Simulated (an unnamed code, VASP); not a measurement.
## Mg3ZnP: VASP beside the unnamed code

One calculation is typed for both programs; each brings its own data sets. How far apart do they land? The cell is taken from a series of runs on this material, whose earlier steps may have relaxed, scaled, displaced or heated it; both programs get it as it stands.

Program: the unnamed code. Level of theory: plane waves, with VASP 6.6.1 beside it; PBE. Results are calculated unless marked as measured.

The structure was built from a prototype and need not be the compound's stable phase.

## Step 1: The structure

Symmetry: Pm-3m, No. 221, cubic system. The conventional cell has a = 4.144 Å, b = 4.144 Å, c = 4.144 Å, α = 90.00°, β = 90.00°, γ = 90.00°. Nearest to Zn lie 12 Mg at 2.93 Å. Nearest to P lie 6 Mg at 2.07 Å. Nearest to Mg lie 2 P at 2.07 Å and 4 Zn at 2.93 Å and 8 Mg at 2.93 Å. As first built, before any earlier steps moved the atoms or strained the cell (in the runner's words): all Mn replaced by Mg and N replaced by P in the Pm-3m structure of Mn3ZnN. Farther neighbours are not listed.

Structure file:

```xyz
5
Lattice="4.1438 0.0000 0.0000 0.0000 4.1438 0.0000 0.0000 0.0000 4.1438" Properties=species:S:1:pos:R:3 pbc="T T T"
Zn    0.0000    0.0000    0.0000
P     2.0719    2.0719    2.0719
Mg    2.0719    2.0719    0.0000
Mg    2.0719    0.0000    2.0719
Mg    0.0000    2.0719    2.0719
```

## Step 2: VASP: relaxation of cell and atoms, PBE

The relaxed volume is the usual yardstick between codes: in a stiff, nearly cubic crystal its relative difference is about their pressure difference at one cell divided by the bulk modulus.

Lines of VASP's logs that name or quote its potential files are left out.

INCAR reads:

```
  PREC = Accurate
  ENCUT = 600
  EDIFF = 1E-6
  ISMEAR = -1
  SIGMA = 0.05
  LREAL = F
  LASPH = T
  NELM = 80
  ALGO = Normal
  ISIF = 3
  LWAVE = F
  LCHARG = F
  GGA = PE
  IBRION = 2
  NSW = 70
  EDIFFG = -0.02
```

POSCAR reads:

```
Mg3ZnP
1.0
    4.1437960700      0.0000000000      0.0000000000
    0.0000000000      4.1437960700      0.0000000000
    0.0000000000      0.0000000000      4.1437960700
Zn P Mg
1 1 3
Direct
    0.0000000000      0.0000000000      0.0000000000
    0.5000000000      0.5000000000      0.5000000000
    0.5000000000      0.5000000000      0.0000000000
    0.5000000000      0.0000000000      0.5000000000
    0.0000000000      0.5000000000      0.5000000000
```

KPOINTS reads:

```
regular mesh
0
Gamma
  6 6 6
```

The projector-augmented-wave data sets are Zn, P and Mg (PBE family, release 64).

Launch:

```sh
> mpirun -np 1 vasp_std > vasp.out
```

Numbers of over 12 decimals in the logs are rounded to 6 here.

The program printed:

```text
[banner, memory and clock lines left out]
POSCAR found type information on POSCAR ZnP Mg
 POSCAR found :  3 types and       5 ions
 LDA part: xc-table for (Slater+PW92), standard interpolation
 POSCAR, INCAR and KPOINTS ok, starting setup
 FFT: planning ... GRIDC
 FFT: planning ... GRID_SOFT
 FFT: planning ... GRID
 WAVECAR not read
 entering main loop
N       E                     dE             d eps       ncg     rms          rms(c)
DAV:   1     0.110608442842E+03    0.11061E+03   -0.11285E+04   600   0.170E+03
DAV:   2    -0.105552209000E+01   -0.11166E+03   -0.10961E+03   642   0.287E+02
DAV:   3    -0.780404187299E+01   -0.67485E+01   -0.67282E+01   775   0.697E+01
DAV:   4    -0.789073274505E+01   -0.86691E-01   -0.86645E-01   719   0.812E+00
DAV:   5    -0.789217245208E+01   -0.14397E-02   -0.14395E-02   796   0.106E+00    0.775E+00
DAV:   6    -0.585479542799E+01    0.20374E+01   -0.64046E+00   901   0.439E+01    0.550E+00
DAV:   7    -0.572817077875E+01    0.12662E+00   -0.21022E+00   635   0.148E+01    0.335E+00
DAV:   8    -0.571603966605E+01    0.12131E-01   -0.66026E-02   832   0.428E+00    0.191E+00
DAV:   9    -0.570956153016E+01    0.64781E-02   -0.12453E-02   702   0.109E+00    0.375E-01
DAV:  10    -0.570930039708E+01    0.26113E-03   -0.19455E-03   724   0.361E-01    0.102E-01
DAV:  11    -0.570927874782E+01    0.21649E-04   -0.22814E-04   677   0.110E-01    0.419E-02
DAV:  12    -0.570927293739E+01    0.58104E-05   -0.21164E-05   808   0.346E-02    0.568E-03
DAV:  13    -0.570927281191E+01    0.12548E-06   -0.22076E-06   570   0.104E-02
   1 F= -.57092728E+01 E0= -.57069990E+01  d E =-.570927E+01
[...]
2 F= -.10649493E+02 E0= -.10636770E+02  d E =-.494022E+01
[...]
3 F= -.10960579E+02 E0= -.10952822E+02  d E =-.525131E+01
[...]
4 F= -.10967461E+02 E0= -.10958892E+02  d E =-.525819E+01
       N       E                     dE             d eps       ncg     rms          rms(c)
DAV:   1    -0.109851676014E+02   -0.17707E-01   -0.24704E-01   726   0.641E+00    0.924E-01
DAV:   2    -0.109699355889E+02    0.15232E-01   -0.90354E-02   635   0.468E+00    0.292E-01
DAV:   3    -0.109685182074E+02    0.14174E-02   -0.35982E-03   656   0.718E-01    0.155E-01
DAV:   4    -0.109680413620E+02    0.47685E-03   -0.27503E-04   621   0.152E-01    0.551E-02
DAV:   5    -0.109679759071E+02    0.65455E-04   -0.55665E-05   820   0.716E-02    0.962E-03
DAV:   6    -0.109679760159E+02   -0.10886E-06   -0.73632E-06   607   0.264E-02
   5 F= -.10967976E+02 E0= -.10959714E+02  d E =-.525870E+01
[... lines that VASP prints between these steps are left out, but for these:]
 ZBRENT: interpolating
 ZBRENT: interpolating
 reached required accuracy - stopping structural energy minimisation
```

Hardware: 1 MPI rank of an x86-64 processor (model not recorded), shared host.

Parts of OUTCAR (step 2):

```text
 ion  position               nearest neighbor table
   1  0.000  0.000  0.000-   3 2.93   4 2.93   5 2.93   4 2.93   5 2.93   3 2.93   5 2.93   5 2.93
                             3 2.93   4 2.93   4 2.93   3 2.93
   2  0.500  0.500  0.500-   3 2.07   4 2.07   5 2.07   3 2.07   4 2.07   5 2.07
   3  0.500  0.500  0.000-   2 2.07   2 2.07   4 2.93   5 2.93   1 2.93   4 2.93   5 2.93   1 2.93
                             4 2.93   4 2.93   1 2.93   5 2.93   5 2.93   1 2.93
   4  0.500  0.000  0.500-   2 2.07   2 2.07   3 2.93   5 2.93   1 2.93   3 2.93   1 2.93   3 2.93
                             5 2.93   3 2.93   1 2.93   5 2.93   1 2.93   5 2.93
   5  0.000  0.500  0.500-   2 2.07   2 2.07   3 2.93   4 2.93   1 2.93   3 2.93   1 2.93   4 2.93
                             1 2.93   1 2.93   3 2.93   4 2.93   3 2.93   4 2.93

----------------------------------------------------------------------------------------

  volume of cell :      71.1533

  direct lattice vectors                    reciprocal lattice vectors
     4.143796070  0.000000000  0.000000000     0.241324617  0.000000000  0.000000000
     0.000000000  4.143796070  0.000000000     0.000000000  0.241324617  0.000000000
     0.000000000  0.000000000  4.143796070     0.000000000  0.000000000  0.241324617

 Following reciprocal coordinates:
            Coordinates               Weight
  0.000000  0.000000  0.000000      1.000000
  0.166667  0.000000  0.000000      6.000000
  0.333333  0.000000  0.000000      6.000000
  0.500000  0.000000  0.000000      3.000000
  0.166667  0.166667  0.000000     12.000000
  0.333333  0.166667  0.000000     24.000000
  0.500000  0.166667  0.000000     12.000000
  0.333333  0.333333  0.000000     12.000000
  0.500000  0.333333  0.000000     12.000000
  0.500000  0.500000  0.000000      3.000000
[...]
4      -4.0054      2.00000
      5      -4.0040      2.00000
      6      -3.9894      2.00000
      7      -2.6801      2.00000
      8      -2.1884      2.00000
      9      -0.8177      2.00000
     10      -0.2205      2.00000
     11       1.9414      2.00000
     12       3.3282      0.00003
     13       4.1671      0.00000
     14       4.3829      0.00000
     15       5.4469      0.00000

 k-point     9 :       0.5000    0.3333    0.0000
  band No.  band energies     occupation
      1      -8.5015      2.00000
      2      -4.0112      2.00000
      3      -4.0081      2.00000
      4      -4.0059      2.00000
      5      -4.0037      2.00000
      6      -3.9840      2.00000
      7      -2.7525      2.00000
      8      -2.1621      2.00000
      9      -0.7719      2.00000
     10      -0.5911      2.00000
     11       2.2885      1.99988
     12       3.1495      0.00109
     13       4.2023      0.00000
     14       4.2247      0.00000
     15       5.2563      0.00000

 k-point    10 :       0.5000    0.5000    0.0000
  band No.  band energies     occupation
      1      -8.4556      2.00000
      2      -4.0086      2.00000
      3      -4.0063      2.00000
      4      -4.0063      2.00000
      5      -4.0037      2.00000
      6      -3.9763      2.00000
      7      -2.4470      2.00000
      8      -2.4470      2.00000
      9      -1.1072      2.00000
     10      -0.7355      2.00000
     11       3.2640      0.00011
     12       3.2640      0.00011
     13       3.2983      0.00006
     14       4.9352      0.00000
     15       4.9352      0.00000

 k-point    11 :       0.1667    0.1667    0.1667
  band No.  band energies     occupation
      1      -8.6947      2.00000
      2      -4.0096      2.00000
      3      -4.0096      2.00000
      4      -4.0030      2.00000
      5      -4.0030      2.00000
      6      -4.0029      2.00000
      7      -2.4870      2.00000
      8      -1.4789      2.00000
      9      -1.4789      2.00000
     10       0.0320      2.00000
     11       2.8971      0.15725
     12       3.1290      0.00165
     13       3.1290      0.00165
     14       4.7225      0.00000
     15       4.7225      0.00000

------------------------ aborting loop because EDIFF is reached ----------------------------------------

  FORCE on cell =-STRESS in cart. coord.  units (eV):
  Direction    XX          YY          ZZ          XY          YZ          ZX
  --------------------------------------------------------------------------------------
  augment    30.04436    30.04436    30.04436     0.00000     0.00000     0.00000
  -------------------------------------------------------------------------------------
  Total        0.0694925      0.0694925      0.0694925     -0.0000000      0.0000000     -0.0000000
  in kB        0.9585960      0.9585960      0.9585960     -0.0000000      0.0000000     -0.0000000
  external PRESSURE =       0.9585960 kB  Pullay stress =       0.0000000 kB

 VOLUME and BASIS-vectors are now :
 -----------------------------------------------------------------------------
  energy-cutoff  :      600.00
  volume of cell :      116.15
      direct lattice vectors                 reciprocal lattice vectors
     4.879077561  0.000000000 -0.000000000     0.204956775  0.000000000  0.000000000
    -0.000000000  4.879077561  0.000000000    -0.000000000  0.204956775  0.000000000
    -0.000000000 -0.000000000  4.879077561     0.000000000 -0.000000000  0.204956775

 POSITION                                       TOTAL-FORCE (eV/Angst)
 -----------------------------------------------------------------------------------
      0.00000      0.00000      0.00000         0.000000     -0.000000      0.000000
      2.43954      2.43954      2.43954        -0.000000      0.000000      0.000000
      2.43954      2.43954      0.00000         0.000000      0.000000      0.000000
      2.43954      0.00000      2.43954         0.000000      0.000000      0.000000
     -0.00000      2.43954      2.43954         0.000000      0.000000      0.000000
 -----------------------------------------------------------------------------------
    total drift:                                0.000000      0.000000      0.000000

  FREE ENERGIE OF THE ION-ELECTRON SYSTEM (eV)
  ---------------------------------------------------
  free  energy   TOTEN  =       -10.9679760159 eV

  energy  without entropy=      -10.9514515554  energy(sigma->0) =      -10.95971379

 reached required accuracy - stopping structural energy minimisation

[... 9 further parts left out ...]
```

CONTCAR:

```
Mg3ZnP
   1.00000000000000
     4.8790775605804715    0.0000000000000000   -0.0000000000000000
    -0.0000000000000000    4.8790775605804715    0.0000000000000000
    -0.0000000000000000   -0.0000000000000000    4.8790775605804724
  Zn              P               Mg
     1     1     3
Direct
     0.0000000000000000    0.0000000000000000    0.0000000000000000
     0.5000000000000000    0.5000000000000000    0.5000000000000000
     0.5000000000000000    0.5000000000000000    0.0000000000000000
     0.5000000000000000    0.0000000000000000    0.5000000000000000
     0.0000000000000000    0.5000000000000000    0.5000000000000000
```

## Step 3: unnamed code: relaxation of cell and atoms, PBE

The unnamed code runs on its default PAW (the set named soft_2) files.

The same cell, functional, mesh and smearing now go to the unnamed code, which takes its cutoff from its data sets.

input.yaml reads:

```yaml
crystal:
  lattice:
    - [4.14379607, 0.0, 0.0]
    - [0.0, 4.14379607, 0.0]
    - [0.0, 0.0, 4.14379607]
  atoms:
    - { symbol: Zn, position: [0.0, 0.0, 0.0] }
    - { symbol: P, position: [0.5, 0.5, 0.5] }
    - { symbol: Mg, position: [0.5, 0.5, 0.0] }
    - { symbol: Mg, position: [0.5, 0.0, 0.5] }
    - { symbol: Mg, position: [0.0, 0.5, 0.5] }
kpoints:
  mp_grid: { grid: [6, 6, 6] }
scf:
  occupations: { method: fermi_dirac, width: 0.05 }
hamiltonian:
  xc: pbe
output:
  forces: true
  stress: true
  write_density: true
  write_potential: true
  elf: true
  volumetric_format: npy
relax:
  f_tol: 0.02
  max_steps: 50
  cell: {}
```

Launch:

```sh
> dft run input.yaml --threads 1 --pin off --max-ram 4096MiB --backend cpu --events-out ev --progress --plain --runs-dir out
```

The program printed:

```text
Engine: dft, aarch64-unknown-linux-gnu
Pseudopotentials: kind: paw
Pseudopotential: Zn, paw, valence charge 12, recommended cutoff 420 eV (normal), Zn.paw
Pseudopotential: P, paw, valence charge 5, recommended cutoff 420 eV (normal), P.paw
Pseudopotential: Mg, paw, valence charge 10, recommended cutoff 420 eV (normal), Mg.paw
Functional definition: PBE
  parameter kappa = 0.804
  parameter beta = 0.066725
  exchange = pbe_x(kappa = kappa, mu = beta*pi^2/3)
  correlation = pbe_c(beta = beta)
Crystal: 5 atoms, lattice volume = 71.153 Å³
Basis set: ecut = 420 eV, 1357 PW (Γ), exchange–correlation on 60×60×60 points (8 copies of the dense FFT grid, shifted against one another)
Bands: 29, of which v1, the nominal top of the filled ones, is band 24 counted from 1 (23 counted from 0)
Symmetry: 48 space group operations
Space group: Pm-3m (ITA 221), of the structure as read, at distance tolerance 4.1e-5 Å
k-points: 20 of 216
Non-local potential: Zn, projectors of the file, l = 0: 2, l = 1: 2, l = 2: 3, l = 3: 1
Non-local potential: P, projectors of the file, l = 0: 2, l = 1: 2, l = 2: 2
Non-local potential: Mg, projectors of the file, l = 0: 3, l = 1: 2, l = 2: 1
PAW form: soft (Blöchl's): semilocal exchange-correlation on the pseudo side does not see the compensation charge
PAW one-centre angular grid: Zn, 590 points (default); XC on 64 Gauss nodes
PAW one-centre angular grid: P, 110 points (default); XC on 64 Gauss nodes
PAW one-centre angular grid: Mg, 110 points (default); XC on 64 Gauss nodes
Initial density: superposition of atomic densities (neutral atoms: chi_scale 0, normalization atom), corrected by the library's trained network
Initial wavefunctions: pseudopotential atomic-orbital guess
Functional: x = pbe(κ = 0.804, μ = 0.219515), c = pbe(β = 0.066725)
SCF iter   1: F=—  HF=-9840.866452 eV  |F-HF|=—  |Δ(HF+E_count)|=         —  Δρ=5.10e-3  dr2=1.93e-2  ethr=1.77e-3  ⟨swp⟩=7.5  Hψ=2904  notcnv=0
preconditioner: auto → Resta (q_TF=auto, 2.546 Å⁻¹)  ε∞=5.7  [insulator: Δε(μ)=0.186 eV  Ē_g=9.711 eV  σ=0.050 eV  W_gap=0.69  n_scr=18 (ndim 8)  ℏωp=21.1 eV  f_vac=0.000  D(μ)=0.57/eV (n_scr^D=0)  ε∞_Penn≈5.7]
SCF iter   2: F=—  HF=-9840.861923 eV  |F-HF|=—  |Δ(HF+E_count)|=   4.53e-3  Δρ=1.48e-3  dr2=2.81e-3  ethr=4.10e-5  ⟨swp⟩=2.0  Hψ=1046  notcnv=0  defer=6
SCF iter   3: F=—  HF=-9840.861026 eV  |F-HF|=—  |Δ(HF+E_count)|=   8.98e-4  Δρ=1.57e-3  dr2=1.66e-3  ethr=5.99e-6  ⟨swp⟩=2.0  Hψ=813  notcnv=0  defer=6
SCF iter   4: F=—  HF=-9840.860648 eV  |F-HF|=—  |Δ(HF+E_count)|=   3.78e-4  Δρ=3.59e-4  dr2=8.98e-5  ethr=3.54e-6  ⟨swp⟩=2.0  Hψ=774  notcnv=0  defer=6
SCF iter   5: F=—  HF=-9840.860609 eV  |F-HF|=—  |Δ(HF+E_count)|=   3.93e-5  Δρ=9.89e-5  dr2=5.85e-6  ethr=1.91e-7  ⟨swp⟩=2.1  Hψ=795  notcnv=0  defer=6
SCF iter   6: F=—  HF=-9840.860605 eV  |F-HF|=—  |Δ(HF+E_count)|=   3.13e-6  Δρ=1.87e-5  dr2=2.47e-7  ethr=1.24e-8  ⟨swp⟩=2.0  Hψ=970  notcnv=0  defer=6
SCF iter   7: F=-9840.860606 eV  HF=-9840.860606 eV  |F-HF|=2.23e-8  |Δ(HF+E_count)|=   1.31e-7  Δρ=1.09e-5  dr2=3.60e-8  ethr=2.13e-10  ⟨swp⟩=8.5  Hψ=3437  notcnv=0
SCF 1 converged in 7 iterations: F = -9840.860606 eV  dr2 = 3.60e-8
  greatest PAW one-centre occupation: 1.000 electrons in one spin orbital (limit 2), on the Mg atom at site 3 (counted from 0), in its partial waves of l = 1
relax step   1: F+E_penalty+E_count = -9840.86060562 eV  Δ(F+E_penalty+E_count) = +0.000e0 eV  max|allowed force component| = 2.871e-29 eV/Å  Δτ_max = 0.0000 Å  P = +55.829 GPa  Ω = 71.153 Å³  (7 SCF iters, dr2 threshold 1.00e-7 eV, accepted)
[...]
relax step   8: F+E_penalty+E_count = -9846.09244717 eV  Δ(F+E_penalty+E_count) = -2.107e-2 eV  max|allowed force component| = 2.645e-29 eV/Å  Δτ_max = 0.0000 Å  P = +0.485 GPa  Ω = 115.481 Å³  energy of the carried Pulay correction = -3.484e-4 eV  (6 SCF iters, dr2 threshold 5.00e-7 eV, accepted)
[...]
relax step   9: F+E_penalty+E_count = -9846.09431711 eV  Δ(F+E_penalty+E_count) = -1.870e-3 eV  max|allowed force component| = 1.734e-29 eV/Å  Δτ_max = 0.0000 Å  P = +0.021 GPa  Ω = 116.788 Å³  energy of the carried Pulay correction = -5.207e-4 eV  (5 SCF iters, dr2 threshold 5.00e-7 eV, accepted)
[...]
relax step  10: F+E_penalty+E_count = -9846.09474563 eV  Δ(F+E_penalty+E_count) = -4.285e-4 eV  max|allowed force component| = 5.174e-30 eV/Å  Δτ_max = 0.0000 Å  P = +0.016 GPa  Ω = 116.788 Å³  stress off target by 1.59e-2 GPa  SCF on the basis re-selected at this cell (its energy is not comparable with the rows above)  (6 SCF iters)
basis re-selected at this cell: Δ(F+E_penalty+E_count) = -4.285e-4 eV, ΔP = -0.005 GPa vs the last step (what re-selecting the basis moved, of the pressure what is left beyond the Pulay correction that the steps carried, after the strain that the cell walked since its last selection, with what the two solves' SCF thresholds leave and, on support functions, any second-order correction that the steps lacked; it is no m [...]
SCF converged after 6 iterations
Free energy (F): -9846.094746 eV
Harris-Foulkes:  -9846.094746 eV  (|F-HF|=5.09e-11)
Internal energy: -9846.077928 eV  (E = F + TS)
E sigma→0 (E₀):  -9846.086337 eV
Entropy (-TS):   -0.016817 eV (-3.363 meV/atom)
Fermi energy:    5.732475 eV
--- Per-component energies (eV) ---
  E_band       = -1098.589941
  E_kinetic    = 426.406601
  E_local      = -6994.270456  (includes V_loc(G=0)·N_el)
  E_nonlocal   = 932.813571
  E_hartree    = 2622.812547
  E_xc         = -283.627870
  E_vxc        = -222.030555  (∫ρ·V_xc dr)
  E_paw        = -3273.433789  (= ΣΔE_a)
  E_vpaw       = -487.133760  (= ΣTr[D̂ρ^β])
  E_aug_tail   = -0.000365  (compensation charges beyond the density's cutoff)
  E_ewald      = -3276.778169
  E_smearing   = -0.016817  (= −TS)
  E_closure    = 0.000000  (closes the sum)
  Σ components = -9846.094746   (vs F -9846.094746, Δ=0.00e0)
--- Forces (eV/Å), atoms counted from 1 ---
  atom   1  Zn    -0.00000000    -0.00000000     0.00000000
  atom   2  P     -0.00000000     0.00000000     0.00000000
  atom   3  Mg    -0.00000000     0.00000000    -0.00000000
  atom   4  Mg    -0.00000000     0.00000000     0.00000000
  atom   5  Mg    -0.00000000     0.00000000     0.00000000
  max |Σ_I F_I| component: 1.62e-29 eV/Å
--- Stress (GPa, compression-positive) ---
        0.015903      -0.000000      -0.000000
       -0.000000       0.015903       0.000000
       -0.000000       0.000000       0.015903
  P = ⅓ Tr σ = 0.0159 GPa (0.159 kbar)
--- Band table (eV; the first three rows and the last of 20) ---
  k-point 0: bands = [... 20 lower, 1.8408, 1.8408, 5.8855, 5.8855, 7.8233, 7.8233, 7.8233, 8.7223, ... 1 higher]
  k-point 1: bands = [... 20 lower, 1.8996, 2.1785, 5.8339, 6.0382, 7.3718, 7.4148, 7.4148, 9.8313, ... 1 higher]
  k-point 2: bands = [... 20 lower, 2.0273, 2.7907, 4.7644, 6.4689, 6.7467, 6.7467, 8.6151, 8.7492, ... 1 higher]
  k-point 19: bands = [... 20 lower, 1.0370, 2.8648, 4.0767, 4.0767, 4.0767, 9.7145, 9.7145, 9.7145, ... 1 higher]
--- Relaxed structure (8 steps of the walk, 8 accepted, 2 SCFs on fresh bases) ---
  F+E_penalty+E_count = -9846.09474563 eV   max|allowed force component| = 5.174e-30 eV/Å   (the final SCF, on the basis selected at the relaxed cell)
  cell:  # Å, volume = 116.7883 Å³
    - [4.888022, 0, 0]
    - [0, 4.888022, 0]
    - [0, 0, 4.888022]
  atoms:
    - { symbol: Zn, position: [0, 0, 0] }
    - { symbol: P, position: [0.5, 0.5, 0.5] }
    - { symbol: Mg, position: [0.5, 0.5, 0] }
    - { symbol: Mg, position: [0.5, 0, 0.5] }
    - { symbol: Mg, position: [0, 0.5, 0.5] }
```

Elapsed: 36 s, on 1 thread of Arm Neoverse V1, shared host.

## Step 4: Differences

Known differences besides the potentials themselves: the data sets hold 47 valence electrons in the unnamed code (on its default PAW (the set named soft_2) files) and 23 in VASP; the cutoff is 420 eV in the unnamed code and 600 eV in VASP; the unnamed code adds a Pulay correction to the stress that steers its cell, VASP none. Total energies have different zeros and are not compared.

Both answers:

```csv
quantity,unnamed code,VASP,difference
volume (Å³),116.79,116.15,+0.55 %
"edge a after relaxation, in the typed setting (Å)",4.888,4.879,+0.18 %
```

## Step 5: What came out

| Item | Value |
| --- | --- |
| difference in volume (relaxation of cell and atoms, PBE) | 0.55 % |

What this shows: The difference in volume is 0.55 % (relaxation of cell and atoms, PBE), within the 1.2 % picked in this series as the mark of a large difference, as far as the stopping tolerances let one tell. The data sets hold unlike numbers of valence electrons (47 in the unnamed code and 23 in VASP), so part of the differences may come from the potentials. How closely two codes agree says nothing of how well the functional describes the real material.

[Lines on the potential files, build, host, timing and source positions are cut from VASP's logs without a mark.]

[Logs are printed without paths, hosts, clocks, repeated set-up lines and the standing remarks that a program may print on its own settings, such as how far it seeks lower states.]

[Hosts, paths, dates, database ids (printed as entryN), source tags and the programs' standing remarks are cut or masked in the printed files.]

[VASP runs that did not converge can be left out without a line of their own.]
